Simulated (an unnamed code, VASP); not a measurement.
# V2O5 (V2O5 monolayer (from P-1)) in two plane-wave programs

Wanted: the spread between two codes on one cell, functional and k mesh. Of the first pair: The structure shown is the start of the unnamed-code relaxation below; VASP solves that cell, so the two are compared at the walk's first step.

Calculated with the unnamed code; plane waves, with VASP 6.6.1 beside it; PBEsol.

### Step 1. The starting structure

The cell holds 14 atoms: 4 V and 10 O. Cell: a = 6.290 Å, b = 6.597 Å, c = 32.989 Å, α = 90.0°, β = 90.0°, γ = 104.1°. Vacuum lies along c. The height across the vacuum is the one that the program set for its solve, not the one typed.

### Step 2. The unnamed code: relaxation, PBEsol

The unnamed code runs on its default PAW (the set named soft_2) files.

The two programs are compared at the cell with which this relaxation starts, whose forces are those of its first step.

The input, input.yaml:

```yaml
crystal:
  lattice:
    - [6.2899, 0.0, 0.0]
    - [-1.605672, 6.39885, 0.0]
    - [0.0, 0.0, 28.594718]
  atoms:
    - { symbol: V, position: [0.0, 1.0, 0.4843998] }
    - { symbol: V, position: [0.6537705, 0.4575254, 0.5156002] }
    - { symbol: V, position: [0.4910861, 0.9148506, 0.5266798] }
    - { symbol: V, position: [0.1626844, 0.5426748, 0.4733202] }
    - { symbol: O, position: [0.7858982, 0.9199802, 0.5267698] }
    - { symbol: O, position: [0.8678724, 0.5375452, 0.4732302] }
    - { symbol: O, position: [0.2130718, 0.8472757, 0.4908174] }
    - { symbol: O, position: [0.4406987, 0.6102498, 0.5091826] }
    - { symbol: O, position: [0.8906247, 0.9702551, 0.4331618] }
    - { symbol: O, position: [0.7631458, 0.4872703, 0.5668382] }
    - { symbol: O, position: [0.4192724, 0.9144386, 0.5803421] }
    - { symbol: O, position: [0.2344982, 0.5430868, 0.4196579] }
    - { symbol: O, position: [0.1165661, 0.2702568, 0.493638] }
    - { symbol: O, position: [0.5372044, 0.1872687, 0.506362] }
  periodic: [true, true, false]
basis:
  ecutwfc: 420
  xc_grid: 2
hamiltonian:
  xc: pbesol
kpoints:
  mp_grid: { grid: [6, 5, 1] }
scf:
  occupations: { method: fermi_dirac, width: 0.02 }
  max_iter: 100
relax:
  f_tol: 0.005
  max_steps: 60
  cell: {}
output:
  forces: true
checkpoint:
  write: "../cell.run"
  compress: false
  write_wavefunctions: false
  write_every: 100000
```

On the command line:

```
$ dft run input.yaml --threads 4 --pin off --max-ram 10362MiB --backend cpu --events-out ev --progress --plain --runs-dir out
```

Numbers of over 12 decimals in the logs are rounded to 6 here.

Output:

```text
Warning: crystal.periodic: the lattice vector that does not repeat stood 0.000° off the slab's normal, 28.595 Å along it as the deck builds it. The run solves the slab on a vector along the normal, 32.989 Å long, with every atom where it was (on the deck's vector they left 24.00 Å outside them, and the widest stretch free of ions among them is 1.15 Å). A fractional position that the run reports is one of the run's ce [...]
crystal.periodic: the lattice vector that does not repeat stood 0.000° off the slab's normal, 28.595 Å along it as the deck builds it. The run solves the slab on a vector along the normal, 32.989 Å long, with every atom where it was (on the deck's vector they left 24.00 Å outside them, and the widest stretch free of ions among them is 1.15 Å). A fractional position that the run reports is one of the run's cell, which [...]
Engine: dft, aarch64-unknown-linux-gnu
Pseudopotentials: kind: paw
Pseudopotential: V, paw, valence charge 13, recommended cutoff 420 eV (normal), V.paw
Pseudopotential: O, paw, valence charge 6, recommended cutoff 420 eV (normal), O.paw
Functional definition: PBEsol
  exchange = pbesol_x
  correlation = pbesol_c
Crystal: 14 atoms, lattice volume = 1327.763 Å³
[...]
SCF iter   8: F=—  HF=-17155.802131 eV  |F-HF|=—  |Δ(HF+E_count)|=   1.33e-8  Δρ=1.41e-6  dr2=1.10e-8  ethr=9.88e-11  ⟨swp⟩=2.6  Hψ=2029  notcnv=0
SCF iter   9: F=—  HF=-17155.802131 eV  |F-HF|=—  |Δ(HF+E_count)|=   5.39e-9  Δρ=7.96e-7  dr2=8.92e-9  ethr=6.62e-12  ⟨swp⟩=6.0  Hψ=4402  notcnv=0
SCF iter  10: F=-17155.802131 eV  HF=-17155.802131 eV  |F-HF|=9.46e-11  |Δ(HF+E_count)|=  1.09e-10  Δρ=2.43e-7  dr2=6.36e-10  ethr=6.62e-12  ⟨swp⟩=4.6  Hψ=3374  notcnv=0
SCF 14 converged in 10 iterations: F = -17155.802131 eV  dr2 = 6.36e-10
relax step  14: F+E_penalty+E_count = -17155.80213061 eV  Δ(F+E_penalty+E_count) = -4.139e-4 eV  max|allowed force component| = 1.568e-2 eV/Å  Δτ_max = 0.0035 Å  P = +0.001 N/m  Ω = 1303.976 Å³  energy of the carried Pulay correction = +1.199e-3 eV  fix = [c, alpha, beta]  reactions: c -0.000 N/m; alpha +0.000, beta +0.000 N/m/rad  (10 SCF iters, dr2 threshold 7.41e-9 eV, accepted)
[...]
relax step  15: F+E_penalty+E_count = -17155.80205995 eV  Δ(F+E_penalty+E_count) = +7.067e-5 eV  max|allowed force component| = 1.289e-3 eV/Å  Δτ_max = 0.0019 Å  P = +0.001 N/m  Ω = 1304.122 Å³  energy of the carried Pulay correction = +1.107e-3 eV  fix = [c, alpha, beta]  reactions: c -0.000 N/m; alpha -0.000, beta -0.000 N/m/rad  (8 SCF iters, dr2 threshold 1.54e-8 eV, accepted)
[...]
relax step  16: F+E_penalty+E_count = -17155.80095585 eV  Δ(F+E_penalty+E_count) = +1.104e-3 eV  max|allowed force component| = 1.277e-3 eV/Å  Δτ_max = 0.0000 Å  P = -0.002 N/m  Ω = 1304.122 Å³  fix = [c, alpha, beta]  reactions: c +0.000 N/m; alpha +0.000, beta +0.000 N/m/rad  stress off target by 8.06e-3 N/m on what of the cell is left free  SCF on the basis re-selected at this cell (its energy is not comparable with the rows above)  (8 SCF iters)
basis re-selected at this cell: Δ(F+E_penalty+E_count) = +1.104e-3 eV, ΔP = -0.003 N/m vs the last step (what re-selecting the basis moved, of the pressure what is left beyond the Pulay correction that the steps carried, after the strain that the cell walked since its last selection, with what the two solves' SCF thresholds leave and, on support functions, any second-order correction that the steps lacked; it is no m [...]
SCF converged after 8 iterations
Free energy (F): -17155.800956 eV
Harris-Foulkes:  -17155.800956 eV  (|F-HF|=3.39e-9)
Internal energy: -17155.800956 eV  (E = F + TS)
E sigma→0 (E₀):  -17155.800956 eV
Fermi energy:    -7.719201 eV
--- Per-component energies (eV) ---
  E_band       = -2837.978914
  E_kinetic    = 3078.799311
  E_local      = -210751.034687  (includes V_loc(G=0)·N_el)
  E_nonlocal   = 288.056217
  E_hartree    = 103627.437370
  E_xc         = -1236.996975
  E_vxc        = -1580.966599  (∫ρ·V_xc dr)
  E_paw        = -5856.658963  (= ΣΔE_a)
  E_vpaw       = -1127.733637  (= ΣTr[D̂ρ^β])
  E_aug_tail   = 0.025026  (compensation charges beyond the density's cutoff)
  E_ewald      = 93693.620149
  E_core_change = 0.951595  (= ΣΔE_core)
  E_smearing   = -0.000000  (= −TS)
  E_closure    = 0.000000  (closes the sum)
  Σ components = -17155.800956   (vs F -17155.800956, Δ=0.00e0)
--- Forces (eV/Å), atoms counted from 1 ---
  atom   1  V     -0.00127686     0.00001025    -0.00043889
  atom   2  V      0.00127686    -0.00001025     0.00043889
  atom   3  V      0.00041819     0.00044499     0.00051233
  atom   4  V     -0.00041819    -0.00044499    -0.00051233
  atom   5  O     -0.00017304     0.00039512     0.00031241
  atom   6  O      0.00017304    -0.00039512    -0.00031241
  atom   7  O      0.00054007     0.00016006     0.00023091
  atom   8  O     -0.00054007    -0.00016006    -0.00023091
  atom   9  O      0.00041864     0.00014952    -0.00018268
  atom  10  O     -0.00041864    -0.00014952     0.00018268
  atom  11  O     -0.00004274     0.00010442    -0.00006677
  atom  12  O      0.00004274    -0.00010442     0.00006677
  atom  13  O      0.00023446     0.00000662     0.00024606
  atom  14  O     -0.00023446    -0.00000662    -0.00024606
  max |Σ_I F_I| component: 0.00e0 eV/Å
--- 2D stress c σ (N/m, compression-positive) ---
        0.003324       0.001111       0.000000
        0.001111      -0.007947      -0.000000
        0.000000      -0.000000      -0.000000
  P = ½ c Tr σ = -0.0023 N/m
--- Relaxed structure (14 steps of the walk, 14 accepted, 2 SCFs on fresh bases) ---
  F+E_penalty+E_count = -17155.80095585 eV   max|allowed force component| = 1.277e-3 eV/Å   (the final SCF, on the basis selected at the relaxed cell)
  cell:  # Å, volume = 1304.1222 Å³
    - [6.318430, -0.015960, 0]
    - [-1.629191, 6.260654, 0]
    - [0, 0, 32.989439]
  atoms:
    - { symbol: V, position: [0.011713, 0.999586, 0.419535] }
    - { symbol: V, position: [0.642058, 0.457940, 0.447249] }
    - { symbol: V, position: [0.500154, 0.912518, 0.455623] }
    - { symbol: V, position: [0.153617, 0.545007, 0.411161] }
    - { symbol: O, position: [0.786115, 0.919825, 0.452819] }
    - { symbol: O, position: [0.867655, 0.537701, 0.413965] }
    - { symbol: O, position: [0.214667, 0.847280, 0.427975] }
    - { symbol: O, position: [0.439104, 0.610246, 0.438809] }
    - { symbol: O, position: [0.927681, 0.967829, 0.374473] }
    - { symbol: O, position: [0.726090, 0.489696, 0.492311] }
    - { symbol: O, position: [0.444993, 0.906615, 0.501879] }
    - { symbol: O, position: [0.208778, 0.550911, 0.364905] }
    - { symbol: O, position: [0.119808, 0.271596, 0.428021] }
    - { symbol: O, position: [0.533963, 0.185930, 0.438763] }
```

Elapsed: 6.7 min, on 4 threads of Arm Neoverse V1, shared host; peak memory 2.9 GiB.

### Step 3. VASP: single point, PBEsol, start cell, pair 1

The same cell, functional, mesh and smearing now go to VASP, with its own data sets.

Lines of VASP's logs that name or quote its potential files are left out.

The input, INCAR:

```
SYSTEM = V2O5
PREC = Accurate
ENCUT = 520
EDIFF = 1E-06
NELM = 120
ISMEAR = -1
SIGMA = 0.02
LREAL = .FALSE.
ALGO = Normal
GGA = PS
NBANDS = 70
LASPH = .TRUE.
LORBIT = 11
LWAVE = .FALSE.
LCHARG = .FALSE.
ISIF = 2
LDIPOL = .TRUE.
IDIPOL = 3
DIPOL = 0.5 0.5 0.433
LVHAR = .TRUE.
GGA_COMPAT = .FALSE.
EFERMI = MIDGAP
NELMDL = -8
KPAR = 4
```

The input, POSCAR:

```
V2O5
1.0
    6.2899000000      0.0000000000      0.0000000000
   -1.6056720000      6.3988500000      0.0000000000
    0.0000000000      0.0000000000     32.9894390000
V O
4 10
Direct
    0.0000000000      0.0000000000      0.4198700075
    0.6537704291      0.4575253366      0.4469139957
    0.4910860947      0.9148505591      0.4565176146
    0.1626843345      0.5426747775      0.4102663886
    0.7858980861      0.9199801527      0.4565956396
    0.8678723430      0.5375451839      0.4101883636
    0.2130717840      0.8472756042      0.4254326665
    0.4406986452      0.6102497324      0.4413513367
    0.8906246300      0.9702550459      0.3754577336
    0.7631457992      0.4872702908      0.4913262696
    0.4192723210      0.9144386101      0.5030312580
    0.2344981082      0.5430867266      0.3637527452
    0.1165660177      0.2702566868      0.4278775095
    0.5372044114      0.1872686499      0.4389064937
```

The input, KPOINTS:

```
Automatic mesh
0
Gamma
6 5 1
0 0 0
```

Potentials, in the order of the species: V_sv and O (PBE family, release 64).

On the command line:

```
$ mpirun -np 4 vasp_std
```

Output:

```text
[banner, memory and clock lines left out]
running    4 mpi-ranks, on    1 nodes
 distrk:  each k-point on    1 cores,    4 groups
 distr:  one band on    1 cores,    1 groups

 POSCAR found type information on POSCAR V O
 POSCAR found :  2 types and      14 ions
|                                                                             |
|               ----> ADVICE to this user running VASP <----                  |
|                                                                             |
|     You enforced a specific xc type in the INCAR file but a different       |
|     [... a line on the potential file left out ...]
|     I HOPE YOU KNOW WHAT YOU ARE DOING!                                     |
|                                                                             |

 LDA part: xc-table for (Slater+PW92), standard interpolation
 POSCAR, INCAR and KPOINTS ok, starting setup
 FFT: planning ... GRIDC
 FFT: planning ... GRID_SOFT
 FFT: planning ... GRID
 WAVECAR not read
 entering main loop
       N       E                     dE             d eps       ncg     rms          rms(c)
DAV:   1     0.111821758218E+04    0.11182E+04   -0.52362E+04  3000   0.119E+03
DAV:   2     0.581308258485E+02   -0.10601E+04   -0.10324E+04  3258   0.325E+02
DAV:   3    -0.154228222989E+03   -0.21236E+03   -0.21062E+03  2568   0.138E+02
DAV:   4    -0.162840771668E+03   -0.86125E+01   -0.85713E+01  2696   0.309E+01
DAV:   5    -0.163023813550E+03   -0.18304E+00   -0.18260E+00  2688   0.440E+00
DAV:   6    -0.163029494408E+03   -0.56809E-02   -0.56745E-02  2808   0.799E-01
DAV:   7    -0.163029734699E+03   -0.24029E-03   -0.24020E-03  2640   0.146E-01
DAV:   8    -0.163029746285E+03   -0.11587E-04   -0.11581E-04  2320   0.316E-02    0.906E+01
DAV:   9    -0.159266866183E+03    0.37629E+01   -0.42373E+02  3084   0.111E+02    0.743E+01
DAV:  10    -0.157779578584E+03    0.14873E+01   -0.63706E+02  2968   0.164E+02    0.568E+01
DAV:  11    -0.137485074690E+03    0.20295E+02   -0.51161E+01  2654   0.380E+01    0.315E+01
DAV:  12    -0.124265617463E+03    0.13219E+02   -0.19476E+01  3200   0.257E+01    0.128E+01
DAV:  13    -0.122526192502E+03    0.17394E+01   -0.43542E+00  3024   0.101E+01    0.695E+00
DAV:  14    -0.122397212486E+03    0.12898E+00   -0.76285E-01  3012   0.512E+00    0.679E+00
[...]
DAV:  29    -0.121720240783E+03   -0.20228E-04   -0.35180E-06  2014   0.124E-02    0.670E-03
DAV:  30    -0.121720257748E+03   -0.16965E-04   -0.24167E-06  1978   0.794E-03    0.763E-04
DAV:  31    -0.121720266912E+03   -0.91643E-05   -0.70597E-07  1306   0.435E-03    0.373E-03
DAV:  32    -0.121720272405E+03   -0.54923E-05   -0.47834E-07  1344   0.587E-03    0.176E-03
DAV:  33    -0.121720274193E+03   -0.17885E-05   -0.83803E-08  1210   0.191E-03    0.663E-04
DAV:  34    -0.121720275981E+03   -0.17874E-05   -0.74708E-08  1210   0.194E-03    0.105E-03
DAV:  35    -0.121720277472E+03   -0.14913E-05   -0.20408E-08  1204   0.145E-03    0.331E-04
DAV:  36    -0.121720278159E+03   -0.68683E-06    0.11616E-08  1180   0.410E-04
   1 F= -.12172028E+03 E0= -.12172028E+03  d E =0.000000E+00
```

OUTCAR, selected parts (step 3):

```text
ion  position               nearest neighbor table
   1  0.000  0.000  0.420-   9 1.61  13 1.77   5 1.79   7 1.87
   2  0.654  0.458  0.447-  10 1.61  14 1.77   6 1.79   8 1.87
   3  0.491  0.915  0.457-  11 1.60  14 1.84   5 1.85   7 1.98   8 2.02
   4  0.163  0.543  0.410-  12 1.60  13 1.84   6 1.85   8 1.98   7 2.02
   5  0.786  0.920  0.457-   1 1.79   3 1.85
   6  0.868  0.538  0.410-   2 1.79   4 1.85
   7  0.213  0.847  0.425-   1 1.87   3 1.98   4 2.02
   8  0.441  0.610  0.441-   2 1.87   4 1.98   3 2.02
   9  0.891  0.970  0.375-   1 1.61
  10  0.763  0.487  0.491-   2 1.61
  11  0.419  0.914  0.503-   3 1.60
  12  0.234  0.543  0.364-   4 1.60
  13  0.117  0.270  0.428-   1 1.77   4 1.84
  14  0.537  0.187  0.439-   2 1.77   3 1.84

  LATTYP: Found a simple monoclinic cell.
 ALAT       =     6.2899000000
 B/A-ratio  =     5.2448272628
 C/A-ratio  =     1.0488611158
 COS(beta)  =    -0.2433857281

 Subroutine GETGRP returns: Found  2 space group operations
 (whereof  1 operations were pure point group operations)

The static configuration has the point symmetry C_1 .
 The point group associated with its full space group is S_2 .

 Found     16 irreducible k-points:

   k-points           NKPTS =     16   k-points in BZ     NKDIM =     16   number of bands    NBANDS=     70

   dimension x,y,z NGX =    48 NGY =   50 NGZ =  250
   dimension x,y,z NGXF=    96 NGYF=  100 NGZF=  500

   ENCUT  =  520.0 eV  38.22 Ry    6.18 a.u.  11.70 12.27 61.34*2*pi/ulx,y,z

   NELECT =     112.0000    total number of electrons

 k-points in reciprocal lattice and weights: Automatic mesh
   0.00000000  0.00000000  0.00000000       0.033
   0.16666667 -0.00000000  0.00000000       0.067
   0.33333333 -0.00000000  0.00000000       0.067
   0.50000000 -0.00000000  0.00000000       0.033
   0.00000000  0.20000000  0.00000000       0.067
   0.16666667  0.20000000  0.00000000       0.067
   0.33333333  0.20000000  0.00000000       0.067
   0.50000000  0.20000000  0.00000000       0.067
  -0.33333333  0.20000000  0.00000000       0.067
[...]
-0.33333333  0.40000000  0.00000000       0.067
  -0.16666667  0.40000000  0.00000000       0.067

 dipolmoment           0.000000      0.000000     -0.000001 electrons x Angstroem

 average (electrostatic) potential at core
       1 -87.1913       2 -87.1913       3 -87.6012       4 -87.6012       5 -81.1166
       6 -81.1166       7 -81.2756       8 -81.2757       9 -80.8286      10 -80.8286
      11 -81.2239      12 -81.2239      13 -81.1747      14 -81.1747

 E-fermi :  -6.5622

 k-point     1 :       0.0000    0.0000    0.0000
  band No.  band energies     occupation
    ...
     52      -8.0989      2.00000
     53      -7.9840      2.00000
     54      -7.8716      2.00000
     55      -7.7123      2.00000
     56      -7.6735      2.00000
     57      -5.1876      0.00000
     58      -5.1036      0.00000
     59      -4.2197      0.00000
     60      -4.1418      0.00000
     61      -4.0012      0.00000
    ...

 k-point     2 :       0.1667   -0.0000    0.0000
  band No.  band energies     occupation
    ...
     52      -8.0846      2.00000
     53      -8.0189      2.00000
     54      -7.8599      2.00000
     55      -7.7081      2.00000
     56      -7.6513      2.00000
     57      -5.2318      0.00000
     58      -5.1740      0.00000
     59      -4.3107      0.00000
     60      -4.1772      0.00000
     61      -4.0654      0.00000
    ...

 k-point     3 :       0.3333   -0.0000    0.0000
  band No.  band energies     occupation
    ...
     52      -8.0865      2.00000
     53      -8.0408      2.00000
     54      -7.8758      2.00000
     55      -7.6699      2.00000
     56      -7.6178      2.00000
     57      -5.3364      0.00000
     58      -5.3111      0.00000
     59      -4.4055      0.00000
     60      -4.2950      0.00000
     61      -4.0493      0.00000
    ...

  Total       -9.5137893     -9.1244731    -10.4252665     -0.1972820     -0.0056215     -0.2134374
  in kB      -11.4800428    -11.0102651    -12.5798988     -0.2380551     -0.0067833     -0.2575494
  external PRESSURE =     -11.6900689 kB  Pullay stress =       0.0000000 kB

  energy-cutoff  :      520.00
  volume of cell :     1327.76
      direct lattice vectors                 reciprocal lattice vectors
     6.289900000  0.000000000  0.000000000     0.158985040  0.039894329  0.000000000
    -1.605672000  6.398850000  0.000000000     0.000000000  0.156278081  0.000000000
     0.000000000  0.000000000 32.989439000     0.000000000  0.000000000  0.030312731

 POSITION                                       TOTAL-FORCE (eV/Angst)
 -----------------------------------------------------------------------------------
      0.00000      0.00000     13.85128        -0.296348      0.015955     -0.495216
      3.37751      2.92764     14.74344         0.296348     -0.015955      0.495216
      1.61993      5.85399     15.06026         0.017339      0.221541      0.734098
      0.15191      3.47249     13.53446        -0.017339     -0.221541     -0.734098
      3.46603      5.88682     15.06283        -0.211348      0.177057     -0.510962
      4.59571      3.43967     13.53188         0.211348     -0.177057      0.510962
     -0.02025      5.42159     14.03479        -0.181702      0.071579      0.062644
      1.79209      3.90490     14.55993         0.181702     -0.071579     -0.062644
      4.04403      6.20852     12.38614         0.622077      0.141065      1.272752
      4.01771      3.11797     16.20858        -0.622077     -0.141065     -1.272752
      1.16889      5.85136     16.59472         0.441429     -0.015296     -1.342592
      0.60295      3.47513     12.00000        -0.441429      0.015296      1.342592
      0.29924      1.72933     14.11544        -0.201398     -0.129957     -0.332414
      3.07827      1.19830     14.47928         0.201398      0.129957      0.332414
 -----------------------------------------------------------------------------------
    total drift:                                0.000122     -0.000057      0.000203

  FREE ENERGIE OF THE ION-ELECTRON SYSTEM (eV)
  ---------------------------------------------------
  free  energy   TOTEN  =      -121.7202781587 eV

  energy  without entropy=     -121.7202781587  energy(sigma->0) =     -121.72027816

 vacuum level on the upper side and lower side of the slab         1.318         1.318

 total charge
# of ion       s       p       d       tot
------------------------------------------
    1        2.368   6.386   3.235  11.990
    2        2.368   6.386   3.235  11.990
    3        2.349   6.381   3.136  11.866
    4        2.349   6.381   3.136  11.866
    5        1.577   3.414   0.000   4.991
    6        1.577   3.414   0.000   4.991
    7        1.559   3.460   0.000   5.019
    8        1.559   3.460   0.000   5.019
    9        1.609   3.301   0.000   4.910
   10        1.609   3.301   0.000   4.910
   11        1.613   3.289   0.000   4.902
   12        1.613   3.289   0.000   4.902
   13        1.573   3.427   0.000   5.001
   14        1.573   3.427   0.000   5.001
--------------------------------------------------
tot         25.297  59.319  12.743  97.359

[... 3 further parts left out ...]
```

This run has no spin polarisation, so a moment on V, if there is one, isn't seen.

(Continued in part 2 of 2.)

[Lines on the potential files, build, host, timing and source positions are cut from VASP's logs without a mark.]

[Logs are printed without paths, hosts, clocks, repeated set-up lines and the standing remarks that a program may print on its own settings, such as how far it seeks lower states.]

[Hosts, paths, dates, database ids (printed as entryN), source tags and the programs' standing remarks are cut or masked in the printed files.]

[VASP runs that did not converge can be left out without a line of their own.]
